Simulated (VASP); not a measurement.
# CdHg (Amm2) in VASP: single point with PBE

Aim: the single point of CdHg with PBE.

Everything below comes from runs of VASP 6.6.1. Logs are shortened: lines on timing, memory, paths and dates and some standing lists are left out, and cuts for length are marked.

### Step 1. The cell of the first run

Symmetry: Amm2, No. 38, orthorhombic system. The conventional cell has a = 5.546 Å, b = 5.912 Å, c = 8.966 Å, α = 90.00°, β = 90.00°, γ = 90.00°. Cd (site symmetry mm2) has 5 Cd at 2.97 to 3.32 Å and 9 Hg at 2.98 to 4.05 Å within 4.1 Å. Within 4.1 Å of Cd (site symmetry mm2) lie 7 Cd at 2.97 to 4.05 Å and 7 Hg at 3.01 to 3.30 Å. Within 4.1 Å of Cd (site symmetry mm2) lie 8 Hg at 2.96 to 3.32 Å and 6 Cd at 3.18 to 4.05 Å. Within 4.1 Å of Hg (site symmetry mm2) lie 7 Cd at 2.96 to 3.32 Å and 7 Hg at 3.01 to 4.05 Å. Within 4.1 Å of Hg (site symmetry mm2) lie 9 Cd at 2.99 to 4.05 Å and 5 Hg at 3.01 to 3.30 Å. Within 4.1 Å of Hg (site symmetry mm2) lie 8 Cd at 2.98 to 3.32 Å and 6 Hg at 3.19 to 4.05 Å.

### Step 2. Single point, PBE

Contents of INCAR:

```
SYSTEM = CdHg
ALGO     = Normal         ! electronic algorithm
EDIFF    = 1E-7           ! SCF threshold, eV
ENCUT    = 520            ! plane-wave cutoff, eV
GGA      = PE             ! functional
ISIF     = 2              ! what is computed and relaxed
ISMEAR   = 0              ! smearing method
LASPH    = .TRUE.         ! aspherical terms in the spheres
LCHARG   = .FALSE.        ! write CHGCAR
LREAL    = .FALSE.        ! projectors in reciprocal space
LWAVE    = .FALSE.        ! write WAVECAR
NBANDS   = 45             ! bands
NELM     = 100            ! most SCF steps
PREC     = Accurate       ! precision mode
SIGMA    = 0.1            ! smearing width, eV
```

Contents of KPOINTS:

```
k-points
0
G
  8 6 8
  0 0 0
```

Contents of POSCAR:

```
CdHg
1.0
    4.1802138325      4.1802138325      0.0000000000
   -3.9214379268      3.9214379268      0.0000000000
   -2.0901069163     -2.0901069163      4.4832069404
Cd Hg
3 3
Direct
    0.0046043803      0.0000000000      0.0092087606
    0.3363373470      0.0000000000      0.6726746941
    0.8299493797      0.5000000000      0.6598987595
    0.1605944731      0.5000000000      0.3211889462
    0.4962299910      0.5000000000     -0.0075400180
    0.6722844288      0.0000000000      0.3445688577
```

Potentials or basis: VASP PAW PBE potentials, release 64 (Cd, Hg).

Started as:

```sh
cat potpaw_PBE.64/Cd/POTCAR potpaw_PBE.64/Hg/POTCAR > POTCAR
mpirun -np 1 vasp_std > vasp.out
```

OUTCAR:

```text
SYSTEM = CdHg
   EDIFF = 1E-7
   ENCUT = 520
   GGA = PE
   ISIF = 2
   ISMEAR = 0
   LASPH = .TRUE.
   LREAL = .FALSE.
   NELM = 100
   PREC = Accurate

 ion  position               nearest neighbor table
   1  0.005  0.000  0.009-   2 2.97   6 2.98   4 3.11   4 3.11   3 3.18   3 3.18   6 3.32   6 3.32
                             2 3.32   2 3.32
   2  0.336  0.000  0.673-   1 2.97   6 3.01   5 3.12   5 3.12   4 3.19   4 3.19   6 3.30   6 3.30
                             1 3.32   1 3.32
   3  0.830  0.500  0.660-   4 2.96   5 2.99   6 3.11   6 3.11   1 3.18   1 3.18   5 3.31   5 3.31
                             4 3.32   4 3.32
   4  0.161  0.500  0.321-   3 2.96   5 3.01   1 3.11   1 3.11   2 3.19   2 3.19   5 3.30   5 3.30
                             3 3.32   3 3.32
   5  0.496  0.500  0.992-   3 2.99   4 3.01   2 3.12   2 3.12   6 3.19   6 3.19   4 3.30   4 3.30
                             3 3.31   3 3.31
   6  0.672  0.000  0.345-   1 2.98   2 3.01   3 3.11   3 3.11   5 3.19   5 3.19   2 3.30   2 3.30
                             1 3.32   1 3.32

  LATTYP: Found a base centered orthorhombic cell.
 ALAT       =     5.9117150955
 B/A-ratio  =     1.5167195536
 C/A-ratio  =     0.9380950554

  Lattice vectors:

 A1 = (  -2.0901069162,  -2.0901069162,  -4.4832069404)
 A2 = (  -2.0901069163,  -2.0901069163,   4.4832069404)
 A3 = (  -3.9214379268,   3.9214379268,   0.0000000000)

Analysis of symmetry for initial positions (statically):
=====================================================================
 Subroutine PRICEL returns:
 Original cell was already a primitive cell.

 Routine SETGRP: Setting up the symmetry group for a
 base centered orthorhombic supercell.

 Subroutine GETGRP returns: Found  4 space group operations
 (whereof  4 operations were pure point group operations)
 out of a pool of  8 trial point group operations.

The static configuration has the point symmetry C_2v.

Analysis of symmetry for dynamics (positions and initial velocities):
=====================================================================
 Subroutine PRICEL returns:
 Original cell was already a primitive cell.

 Routine SETGRP: Setting up the symmetry group for a
 base centered orthorhombic supercell.

 Subroutine GETGRP returns: Found  4 space group operations
 (whereof  4 operations were pure point group operations)
 out of a pool of  8 trial point group operations.

The dynamic configuration has the point symmetry C_2v.

 Subroutine INISYM returns: Found  4 space group operations
[... 109 lines left out ...]
   IBRION =     -1    ionic relax: 0-MD 1-quasi-New 2-CG
   NFREE  =      0    steps in history (QN), initial steepest desc. (CG)
   ISIF   =      2    stress and relaxation
   ISYM   =      2    0-nonsym 1-usesym 2-fastsym
   POTIM  = 0.5000    time-step for ionic-motion
   TEBEG  =    0.0;   TEEND  =   0.0 temperature during run
   PSTRESS=    0.0 pullay stress
   NELECT =      72.0000    total number of electrons
   NUPDOWN=      -1.0000    fix difference up-down
   EMIN   =  10.00;   EMAX   =-10.00  energy-range for DOS
   EFERMI =   0.00;   METHOD = LEGACY
   ISMEAR =     0;   SIGMA  =   0.10  broadening in eV -4-tet -1-fermi 0-gaus
   EFERMI_NEDOS =   21; number of points for ismear=-14 and -15
   IALGO  =     38    algorithm
   IMIX   =      4    mixing-type and parameters
     AMIX     =   0.40;   BMIX     =  1.00
     AMIX_MAG =   1.60;   BMIX_MAG =  1.00
  volume/ion in A,a.u.               =      24.50       165.31
  Fermi-wavevector in a.u.,A,eV,Ry     =   1.290520  2.438729 22.659717  1.665442
  Thomas-Fermi vector in A             =   2.422347
   LORBIT       =      0    0 simple, 1 ext, 2 COOP (PROOUT), +10 PAW based schemes
   GGA     = PE    functional components
   LHFCALC =     F    Hartree Fock is set to
   AEXX    =    0.0000 exact exchange contribution
   IVDW    =     0    specifies the selected vdW correction
   LEPSILON=     F    determine dielectric tensor
   LRPA    =     F    only Hartree local field effects (RPA)
 non-spin polarized calculation
 Gauss-broadening in eV      SIGMA  =   0.10
  energy-cutoff  :      520.00
  volume of cell :      146.98
 maximum number of plane-waves:      3984
 NGX is ok and might be reduce to    48
   NGX = 21   NGY = 21   NGZ = 19

 number of electron      72.0000020 magnetization

 Free energy of the ion-electron system (eV)
  ---------------------------------------------------
  ext. energy  EPLUGINS =         0.00000000
  ---------------------------------------------------
  free energy    TOTEN  =        -2.66296670 eV

  energy without entropy =       -2.65435946  energy(sigma->0) =       -2.65866308

 E-fermi :   2.4319     XC(G=0): -10.5008

 val. band max:        2.4246779895   @ k =   0.3750   0.0000   0.1250
 cond. band min:       2.4515415040   @ k =   0.0000   0.5000   0.2500
 fundamental gap:      0.0268635145
 Fermi energy:         2.4319403497

 k-point     1 :       0.0000    0.0000    0.0000
  band No.  band energies     occupation
      1      -6.8666      2.00000
      2      -6.7015      2.00000
      3      -6.6071      2.00000
      4      -6.5482      2.00000
      5      -6.5302      2.00000
      6      -6.4762      2.00000
[... 1141 lines left out ...]
     44       8.6071      0.00000
     45       8.7516      0.00000

 [... further k-points ...]

------------------------ aborting loop because EDIFF is reached ----------------------------------------

  FORCE on cell =-STRESS in cart. coord.  units (eV):
  Direction    XX          YY          ZZ          XY          YZ          ZX
  --------------------------------------------------------------------------------------
  -------------------------------------------------------------------------------------
  Total        0.1676039      0.1676039      0.2884726     -0.0880583     -0.0000000     -0.0000000
  in kB        1.8269727      1.8269727      3.1445066     -0.9598833     -0.0000000     -0.0000000
  external PRESSURE =       2.2661507 kB  Pullay stress =       0.0000000 kB

 VOLUME and BASIS-vectors are now :
 -----------------------------------------------------------------------------
  energy-cutoff  :      520.00
  volume of cell :      146.98
      direct lattice vectors                 reciprocal lattice vectors
     4.180213832  4.180213832  0.000000000     0.119611106  0.119611106  0.111527308
    -3.921437927  3.921437927  0.000000000    -0.127504250  0.127504250  0.000000000
    -2.090106916 -2.090106916  4.483206940     0.000000000  0.000000000  0.223054615

 POSITION                                       TOTAL-FORCE (eV/Angst)
 -----------------------------------------------------------------------------------
     -0.00000     -0.00000      0.04128        -0.000000     -0.000000      0.001150
     -0.00000     -0.00000      3.01574         0.000000      0.000000     -0.003968
      0.12939      4.05083      2.95846        -0.000000     -0.000000      0.001214
     -1.96072      1.96072      1.43996        -0.000000     -0.000000      0.006690
     -1.96072      1.96072      4.44940         0.000000      0.000000     -0.003543
      2.09011      2.09011      1.54477         0.000000      0.000000     -0.001543
 -----------------------------------------------------------------------------------
    total drift:                               -0.000030     -0.000030      0.000632

  FREE ENERGIE OF THE ION-ELECTRON SYSTEM (eV)
  ---------------------------------------------------
  free  energy   TOTEN  =        -2.6629666954 eV

  energy  without entropy=       -2.6543594631  energy(sigma->0) =       -2.65866308
```

stdout:

```text
POSCAR found type information on POSCAR CdHg
 POSCAR found :  2 types and       6 ions
 scaLAPACK will be used
 LDA part: xc-table for (Slater+PW92), standard interpolation
 POSCAR, INCAR and KPOINTS ok, starting setup
 FFT: planning ... GRIDC
 FFT: planning ... GRID_SOFT
 FFT: planning ... GRID
 WAVECAR not read
 entering main loop
```

Run time: 6.8 min. Hardware: 1 thread of Intel Xeon 6975P-C (Granite Rapids), shared host; peak memory 0.56 GiB.

Results:

| Item | Value |
| --- | --- |
| Free energy | -2.6630 eV |
| Pressure | 0.2 GPa |
| Largest force | 0.007 eV/Å |
| Band gap on the k mesh | zero (bands 36 and 37 overlap by 2.28 eV) |

Forces on the atoms (eV/Å):
```
Cd   0.000  0.000  0.001
Cd   0.000  0.000 -0.004
Cd   0.000  0.000  0.001
Hg   0.000  0.000  0.007
Hg   0.000  0.000 -0.004
Hg   0.000  0.000 -0.002
```

Levels at points of the mesh, in eV from the Fermi level:
```
           k point  band 34  band 35  band 36  band 37  band 38  band 39
(0.00, 0.00, 0.00)    -2.08    -1.34     0.39     0.50     0.65     0.89
(0.50, 0.00, 0.00)    -1.85    -1.18    -0.80     0.08     0.14     2.56
(0.00, 0.50, 0.00)    -0.84    -0.49    -0.22     1.73     1.87     1.99
(0.50, 0.50, 0.00)    -4.65    -1.03    -0.99    -0.19     0.22     5.04
(0.00, 0.00, 0.50)    -2.42    -1.17    -0.64     0.77     1.06     1.20
(0.00, 0.50, 0.50)    -4.15    -2.46    -2.26    -0.72    -0.69     5.37
```

Caveat: spin-orbit coupling is left out, which moves the levels of the heavy elements.

The gap in the log of VASP goes by the Fermi energy; the results here count the filled bands.